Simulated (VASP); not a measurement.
# TlPb in VASP: work function with PBE

Aim: the work function of TlPb with PBE.

All numbers are computed with VASP 6.6.1; they aren't measurements. Logs are shortened: lines on timing, memory, paths and dates and some standing lists are left out, and cuts for length are marked.

### 1 The cell of the first run

The cell holds a slab with vacuum, 4 atoms: a = 3.486 Å, b = 3.486 Å, c = 23.720 Å, α = 90.00°, β = 90.00°, γ = 120.00°.

### 2 Work function, PBE (the (0 0 1) slab of TlPb, cut from the database cell, not relaxed)

Input file INCAR:

```
ALGO     = Normal         # electronic algorithm
DIPOL    = 0.5 0.5 0.500
EDIFF    = 1E-6           # SCF threshold, eV
ENCUT    = 520            # plane-wave cutoff, eV
GGA      = PE             # functional
IDIPOL   = 3            
ISIF     = 2              # what is computed and relaxed
ISMEAR   = 0              # smearing method
LASPH    = T              # aspherical terms in the spheres
LCHARG   = T              # write CHGCAR
LDIPOL   = T            
LELF     = T              # ELF
LREAL    = F              # projectors in reciprocal space
LVACPOTAV= T            
LVHAR    = T            
LWAVE    = F              # write WAVECAR
NELM     = 100            # most SCF steps
PREC     = Accurate       # precision mode
SIGMA    = 0.05           # smearing width, eV
```

Input file KPOINTS:

```
k-points
0
Gamma
  9 9 1
```

Input file POSCAR:

```
TlPb
1.0
    3.4863518009      0.0000000000      0.0000000000
   -1.7431759004      3.0192692260      0.0000000000
    0.0000000000      0.0000000000     23.7198279774
Tl Pb
2 2
Direct
    0.3333333333      0.6666666667      0.3161911632
    0.0000000000      0.0000000000      0.5612696123
    0.6666666667      0.3333333333      0.4387303877
    0.3333333333      0.6666666667      0.6838088368
```

Potentials or basis: VASP PAW PBE potentials, release 64 (Tl_d, Pb_d).

The run is started by

```console
$ cat potpaw_PBE.64/Tl_d/POTCAR potpaw_PBE.64/Pb_d/POTCAR > POTCAR
$ mpirun -np 1 vasp_std > vasp.out
```

OUTCAR:

```text
EDIFF = 1E-6
   ENCUT = 520
   GGA = PE
   ISIF = 2
   ISMEAR = 0
   LASPH = T
   LREAL = F
   NELM = 100
   PREC = Accurate

 ion  position               nearest neighbor table
   1  0.333  0.667  0.316-   3 3.54   3 3.54   3 3.54
   2  0.000  0.000  0.561-   4 3.54   4 3.54   4 3.54   3 3.54   3 3.54   3 3.54
   3  0.667  0.333  0.439-   1 3.54   1 3.54   1 3.54   2 3.54   2 3.54   2 3.54
   4  0.333  0.667  0.684-   2 3.54   2 3.54   2 3.54

  LATTYP: Found a hexagonal cell.
 ALAT       =     3.4863518009
 C/A-ratio  =     6.8036243420

  Lattice vectors:

 A1 = (   3.4863518009,   0.0000000000,   0.0000000000)
 A2 = (  -1.7431759004,   3.0192692260,   0.0000000000)
 A3 = (   0.0000000000,   0.0000000000,  23.7198279774)

Analysis of symmetry for initial positions (statically):
=====================================================================
 Subroutine PRICEL returns:
 Original cell was already a primitive cell.

 Routine SETGRP: Setting up the symmetry group for a
 hexagonal supercell.

 Subroutine GETGRP returns: Found  6 space group operations
 (whereof  6 operations were pure point group operations)
 out of a pool of 24 trial point group operations.

The static configuration has the point symmetry C_3v.

Analysis of symmetry for dynamics (positions and initial velocities):
=====================================================================
 Subroutine PRICEL returns:
 Original cell was already a primitive cell.

 Routine SETGRP: Setting up the symmetry group for a
 hexagonal supercell.

 Subroutine GETGRP returns: Found  6 space group operations
 (whereof  6 operations were pure point group operations)
 out of a pool of 24 trial point group operations.

The dynamic configuration has the point symmetry C_3v.

 Subroutine INISYM returns: Found  6 space group operations
 (whereof  6 operations are pure point group operations),
 and found     1 'primitive' translations

----------------------------------------------------------------------------------------

                                     Primitive cell

  volume of cell :     249.6805

  direct lattice vectors                    reciprocal lattice vectors
     3.486351801  0.000000000  0.000000000     0.286832786  0.165602986  0.000000000
    -1.743175900  3.019269226  0.000000000     0.000000000  0.331205972  0.000000000
[... 79 lines left out ...]
   NSW    =      0    number of steps for IOM
   IBRION =     -1    ionic relax: 0-MD 1-quasi-New 2-CG
   NFREE  =      0    steps in history (QN), initial steepest desc. (CG)
   ISIF   =      2    stress and relaxation
   ISYM   =      2    0-nonsym 1-usesym 2-fastsym
   POTIM  = 0.5000    time-step for ionic-motion
   TEBEG  =    0.0;   TEEND  =   0.0 temperature during run
   PSTRESS=    0.0 pullay stress
   NELECT =      54.0000    total number of electrons
   NUPDOWN=      -1.0000    fix difference up-down
   EMIN   =  10.00;   EMAX   =-10.00  energy-range for DOS
   EFERMI =   0.00;   METHOD = LEGACY
   ISMEAR =     0;   SIGMA  =   0.05  broadening in eV -4-tet -1-fermi 0-gaus
   EFERMI_NEDOS =   21; number of points for ismear=-14 and -15
   IALGO  =     38    algorithm
   IMIX   =      4    mixing-type and parameters
     AMIX     =   0.40;   BMIX     =  1.00
     AMIX_MAG =   1.60;   BMIX_MAG =  1.00
  volume/ion in A,a.u.               =      62.42       421.23
  Fermi-wavevector in a.u.,A,eV,Ry     =   0.982678  1.856992 13.138548  0.965656
  Thomas-Fermi vector in A             =   2.113779
   LORBIT       =      0    0 simple, 1 ext, 2 COOP (PROOUT), +10 PAW based schemes
   GGA     = PE    functional components
   LHFCALC =     F    Hartree Fock is set to
   AEXX    =    0.0000 exact exchange contribution
   IVDW    =     0    specifies the selected vdW correction
   LEPSILON=     F    determine dielectric tensor
   LRPA    =     F    only Hartree local field effects (RPA)
 non-spin polarized calculation
 Gauss-broadening in eV      SIGMA  =   0.05
  energy-cutoff  :      520.00
  volume of cell :      249.68
 maximum number of plane-waves:      6773
 NGX is ok and might be reduce to    28
   NGX = 13   NGY = 13   NGZ = 89

 dipolmoment           0.000000      0.000000     -0.000573 electrons x Angstroem

 number of electron      54.0000002 magnetization

 dipolmoment           0.000000      0.000000      0.002706 electrons x Angstroem

 Free energy of the ion-electron system (eV)
  ---------------------------------------------------
  ext. energy  EPLUGINS =         0.00000000
  ---------------------------------------------------
  free energy    TOTEN  =       -11.17498490 eV

  energy without entropy =      -11.17247644  energy(sigma->0) =      -11.17373067

 E-fermi :   1.1754     XC(G=0):  -5.5325

 val. band max:        1.1742999237   @ k =   0.2222   0.2222   0.0000
 cond. band min:       1.2693955155   @ k =   0.3333   0.2222   0.0000
 fundamental gap:      0.0950955918
 Fermi energy:         1.1754119912

 k-point     1 :       0.0000    0.0000    0.0000
  band No.  band energies     occupation
      1     -16.0183      2.00000
      2     -15.9804      2.00000
      3     -15.9804      2.00000
      4     -15.8275      2.00000
      5     -15.8275      2.00000
      6     -15.7025      2.00000
[... 409 lines left out ...]
     31       2.0382      0.00000
     32       2.1344      0.00000

------------------------ aborting loop because EDIFF is reached ----------------------------------------

  FORCE on cell =-STRESS in cart. coord.  units (eV):
  Direction    XX          YY          ZZ          XY          YZ          ZX
  --------------------------------------------------------------------------------------
  -------------------------------------------------------------------------------------
  Total       -0.3027925     -0.3027925      0.4059394     -0.0000000     -0.0000000      0.0000000
  in kB       -1.9429922     -1.9429922      2.6048767     -0.0000000     -0.0000000      0.0000000
  external PRESSURE =      -0.4270359 kB  Pullay stress =       0.0000000 kB

 VOLUME and BASIS-vectors are now :
 -----------------------------------------------------------------------------
  energy-cutoff  :      520.00
  volume of cell :      249.68
      direct lattice vectors                 reciprocal lattice vectors
     3.486351801  0.000000000  0.000000000     0.286832786  0.165602986  0.000000000
    -1.743175900  3.019269226  0.000000000     0.000000000  0.331205972  0.000000000
     0.000000000  0.000000000 23.719827977     0.000000000  0.000000000  0.042158822

 POSITION                                       TOTAL-FORCE (eV/Angst)
 -----------------------------------------------------------------------------------
     -0.00000      2.01285      7.50000        -0.000000     -0.000000     -0.065685
      0.00000      0.00000     13.31322        -0.000000      0.000000     -0.101552
      1.74318      1.00642     10.40661        -0.000000      0.000000      0.069874
     -0.00000      2.01285     16.21983         0.000000     -0.000000      0.097363
 -----------------------------------------------------------------------------------
    total drift:                                0.000000     -0.000000      0.000314

  FREE ENERGIE OF THE ION-ELECTRON SYSTEM (eV)
  ---------------------------------------------------
  free  energy   TOTEN  =       -11.1749848991 eV

  energy  without entropy=      -11.1724764390  energy(sigma->0) =      -11.17373067

 vacuum level on the upper side and lower side of the slab         5.162         5.116
```

stdout:

```text
POSCAR found type information on POSCAR TlPb
 POSCAR found :  2 types and       4 ions
 scaLAPACK will be used
 LDA part: xc-table for (Slater+PW92), standard interpolation
 POSCAR, INCAR and KPOINTS ok, starting setup
 FFT: planning ... GRIDC
 FFT: planning ... GRID_SOFT
 FFT: planning ... GRID
 WAVECAR not read
 entering main loop
 -----------------------------------------------------------------------------
|                                                                             |
|           W    W    AA    RRRRR   N    N  II  N    N   GGGG   !!!           |
|           W    W   A  A   R    R  NN   N  II  NN   N  G    G  !!!           |
|           W    W  A    A  R    R  N N  N  II  N N  N  G       !!!           |
|           W WW W  AAAAAA  RRRRR   N  N N  II  N  N N  G  GGG   !            |
|           WW  WW  A    A  R   R   N   NN  II  N   NN  G    G                |
|           W    W  A    A  R    R  N    N  II  N    N   GGGG   !!!           |
|                                                                             |
|     Did not find any points to average over, which means that no vacuum     |
|     field-free region was found. Please increase the size of  your cell     |
|     in the dimension of the dipole correction to obtain accurate            |
|     workfunction values.                                                    |
|                                                                             |
 -----------------------------------------------------------------------------
```

It took 2.9 min on 1 thread of Intel Xeon Platinum 8259CL at 2.50GHz (Skylake/Cascade Lake), shared host; peak memory 0.41 GiB.

Results:

```yaml
Free_energy: -11.1750 eV
Largest_force: 0.102 eV/Å
Band_gap_on_the_k_mesh: none (metal or under the smearing width)
Work_function_of_the_upper_face: 3.99 eV
Work_function_of_the_lower_face: 3.94 eV
```

Forces in eV/Å, atoms in the order of the input:
```
Tl   0.000  0.000 -0.066
Tl   0.000  0.000 -0.102
Pb   0.000  0.000  0.070
Pb   0.000  0.000  0.097
```

Spin-orbit coupling is left out, which matters for the levels of Pb, Tl.
